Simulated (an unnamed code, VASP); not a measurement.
# Cross-check of LiF (Griceite) between VASP and the unnamed code, part 2 of 2

Wanted: the spread between two codes on one cell, functional and k mesh.  The cell comes out of the VASP series on this material, whose earlier steps may have relaxed, scaled or displaced it; both programs get it as it stands.

VASP 6.6.1 and the unnamed code.

So far. Step 4 (Differences): The walks stopped with 0.01 GPa left in the unnamed code and -0.01 GPa in VASP; each walk ends within a tolerance, so the volume difference is uncertain by about these residues over the bulk modulus, most in soft cells.

## 6. VASP: band structure, HSE06

Level of this step: HSE06; plane waves and PAW (F, Li_sv) (VASP).

The same cell, functional, mesh and smearing now go to VASP, with its own data sets and cutoff.

INCAR reads:

```
SYSTEM = LiF
PREC = Accurate
ENCUT = 580
EDIFF = 1E-06
NELM = 100
ISMEAR = 0
SIGMA = 0.03
LREAL = .FALSE.
ALGO = Normal
LHFCALC = .TRUE.
AEXX = 0.25
GGA = PE
HFSCREEN = 0.2
LASPH = .TRUE.
NBANDS = 11
PRECFOCK = Fast
LORBIT = 11
LWAVE = .FALSE.
LCHARG = .FALSE.
KPAR = 4
```

POSCAR reads:

```
LiF
1.0
    0.0000000000      2.0140000000      2.0140000000
    2.0140000000      0.0000000000      2.0140000000
    2.0140000000      2.0140000000      0.0000000000
F Li
1 1
Direct
    0.5000000000      0.5000000000      0.5000000000
    0.0000000000      0.0000000000      0.0000000000
```

KPOINTS reads:

```
Automatic mesh
0
Gamma
6 6 6
0 0 0
```

KPOINTS_OPT reads:

```
Line mode
10
Line-mode
Reciprocal
  0.00000000   0.00000000   0.00000000 GAMMA
  0.50000000   0.00000000   0.50000000 X

  0.50000000   0.00000000   0.50000000 X
  0.50000000   0.25000000   0.75000000 W

  0.50000000   0.25000000   0.75000000 W
  0.37500000   0.37500000   0.75000000 K

  0.37500000   0.37500000   0.75000000 K
  0.00000000   0.00000000   0.00000000 GAMMA

  0.00000000   0.00000000   0.00000000 GAMMA
  0.50000000   0.50000000   0.50000000 L

  0.50000000   0.50000000   0.50000000 L
  0.62500000   0.25000000   0.62500000 U

  0.62500000   0.25000000   0.62500000 U
  0.50000000   0.25000000   0.75000000 W

  0.50000000   0.25000000   0.75000000 W
  0.50000000   0.50000000   0.50000000 L

  0.50000000   0.50000000   0.50000000 L
  0.37500000   0.37500000   0.75000000 K

  0.62500000   0.25000000   0.62500000 U
  0.50000000   0.00000000   0.50000000 X
```

Potentials, in the order of the species: F and Li_sv (PBE family, release 64).

The run is started by

```sh
mpirun -np 4 vasp_std
```

Numbers of over 12 decimals in the logs are rounded to 6 here.

Output:

```text
[banner, memory and clock lines left out]
running    4 mpi-ranks, on    1 nodes
[...]
LDA part: xc-table for (Slater+PW92), standard interpolation
 found WAVECAR, reading the header
 POSCAR, INCAR and KPOINTS ok, starting setup
[...]
reading WAVECAR
 the WAVECAR file was read successfully
 initial charge from wavefunction
 entering main loop
       N       E                     dE             d eps       ncg     rms          rms(c)
DAV:   1    -0.114294009215E+02   -0.11429E+02   -0.12503E+00   488   0.795E+00    0.108E+00
DAV:   2    -0.114088666518E+02    0.20534E-01   -0.59068E-02   376   0.240E+00    0.411E-01
DAV:   3    -0.114066872999E+02    0.21794E-02   -0.19397E-02   391   0.106E+00    0.261E-01
DAV:   4    -0.114063149281E+02    0.37237E-03   -0.43540E-04   449   0.195E-01    0.161E-01
DAV:   5    -0.114060583945E+02    0.25653E-03   -0.33605E-04   464   0.179E-01    0.792E-02
DAV:   6    -0.114060062749E+02    0.52120E-04   -0.50183E-05   486   0.763E-02    0.430E-02
DAV:   7    -0.114059898927E+02    0.16382E-04   -0.11493E-05   445   0.334E-02    0.255E-02
DAV:   8    -0.114059859077E+02    0.39851E-05   -0.45216E-06   468   0.207E-02    0.155E-02
DAV:   9    -0.114059852026E+02    0.70506E-06   -0.11889E-06   422   0.124E-02
   1 F= -.11405985E+02 E0= -.11405985E+02  d E =-.194782E-14
 Start KPOINTS_OPT (optional k-point list driver)
k-point batch [1-16\100]
       N       E                     dE             ncg
DAV:   1    -0.172446817992E+04   -0.78235E+04      360
DAV:   2    -0.257074370172E+04   -0.84628E+03      403
DAV:   3    -0.260218233130E+04   -0.31439E+02      469
DAV:   4    -0.260256739803E+04   -0.38507E+00      456
DAV:   5    -0.260256999047E+04   -0.25924E-02      511
DAV:   6    -0.260257001615E+04   -0.25678E-04      483
DAV:   7    -0.260257001650E+04   -0.35256E-06      469
[...]
k-point batch [97-100\100]
       N       E                     dE             ncg
DAV:   1     0.607277797733E+04   -0.26552E+04       96
DAV:   2     0.588920557550E+04   -0.18357E+03      103
DAV:   3     0.588461704990E+04   -0.45885E+01      125
DAV:   4     0.588458689148E+04   -0.30158E-01      109
DAV:   5     0.588458678050E+04   -0.11098E-03      141
DAV:   6     0.588458678026E+04   -0.23890E-06      111
```

Hardware: 4 MPI ranks of AMD EPYC 9R45 (Zen 5), shared host.

From OUTCAR (step 6):

```text
 POSITION                                       TOTAL-FORCE (eV/Angst)
 -----------------------------------------------------------------------------------
      2.01400      2.01400      2.01400         0.000000      0.000000      0.000000
      0.00000      0.00000      0.00000        -0.000000     -0.000000     -0.000000
 -----------------------------------------------------------------------------------
    total drift:                                0.000000      0.000000     -0.000000

  FREE ENERGIE OF THE ION-ELECTRON SYSTEM (eV)
  ---------------------------------------------------
  free  energy   TOTEN  =       -11.4059852026 eV

  energy  without entropy=      -11.4059852026  energy(sigma->0) =      -11.40598520

[... 3 further parts left out ...]
[key lines of the parts left out:]
E-fermi :  -2.5980
```

## 7. Comparison

What differs besides the data sets and the points named for the pairs above, as far as they apply: exact exchange at q = 0 is treated differently, which shows on coarse meshes; VASP keeps PBE cores, the unnamed code makes them for the functional; the cutoff is 420 eV in the unnamed code and 580 eV in VASP; VASP takes a coarser grid for exact exchange (PRECFOCK = Fast). Total energies have different zeros and are not compared.

Both answers:

```csv
quantity,unnamed code,VASP,difference
gap over the path points (eV),11.423,11.412,+0.011
```

Levels at points of the path, from each program's valence-band top (eV; 3 filled, then empty):

```csv
k (reciprocal lattice),unnamed code,VASP
0.000 0.000 0.000,0.00 0.00 0.00 11.42 26.73,0.00 0.00 0.00 11.41 26.63
0.500 0.000 0.500,-3.12 -1.05 -1.05 17.44 18.80,-3.12 -1.05 -1.05 17.42 18.79
0.500 0.222 0.722,-2.33 -1.98 -0.86 17.54 17.68,-2.34 -1.98 -0.86 17.52 17.66
0.403 0.347 0.750,-2.57 -1.67 -0.79 17.03 17.50,-2.57 -1.67 -0.79 17.00 17.48
0.125 0.125 0.250,-0.92 -0.35 -0.02 12.53 21.36,-0.93 -0.35 -0.02 12.52 21.33
0.042 0.042 0.083,-0.13 -0.04 0.00 11.57 24.96,-0.13 -0.04 0.00 11.56 24.93
0.278 0.278 0.278,-1.66 -0.15 -0.15 12.88 20.13,-1.66 -0.15 -0.15 12.86 20.13
0.556 0.389 0.556,-2.52 -0.93 -0.41 14.29 18.64,-2.53 -0.93 -0.41 14.27 18.63
0.583 0.250 0.667,-2.54 -1.70 -0.80 17.11 17.50,-2.55 -1.71 -0.80 17.09 17.48
0.500 0.306 0.694,-2.23 -1.96 -0.76 16.74 17.76,-2.24 -1.96 -0.76 16.71 17.74
```

Among the levels compared (up to four filled and three empty ones at each point), filled levels agree within 8 meV and empty ones within 98 meV.

## 8. What came out

```json
{
 "difference in volume (relaxation of cell and atoms, LDA)": "0.90 %",
 "difference in gap over the path points (band structure, HSE06)": "0.011 eV"
}
```

What this shows: The difference in volume is 0.90 % (relaxation of cell and atoms, LDA), within the 1.2 % picked in this series as the mark of a large difference, as far as the stopping tolerances let one tell. How closely two codes agree says nothing of how well the functional describes the real material.

[Lines on the potential files, build, host, timing and source positions are cut from VASP's logs without a mark.]

[Logs are printed without paths, hosts, clocks, repeated set-up lines and the standing remarks that a program may print on its own settings, such as how far it seeks lower states.]

[Hosts, paths, dates, database ids (printed as entryN), source tags and the programs' standing remarks are cut or masked in the printed files.]
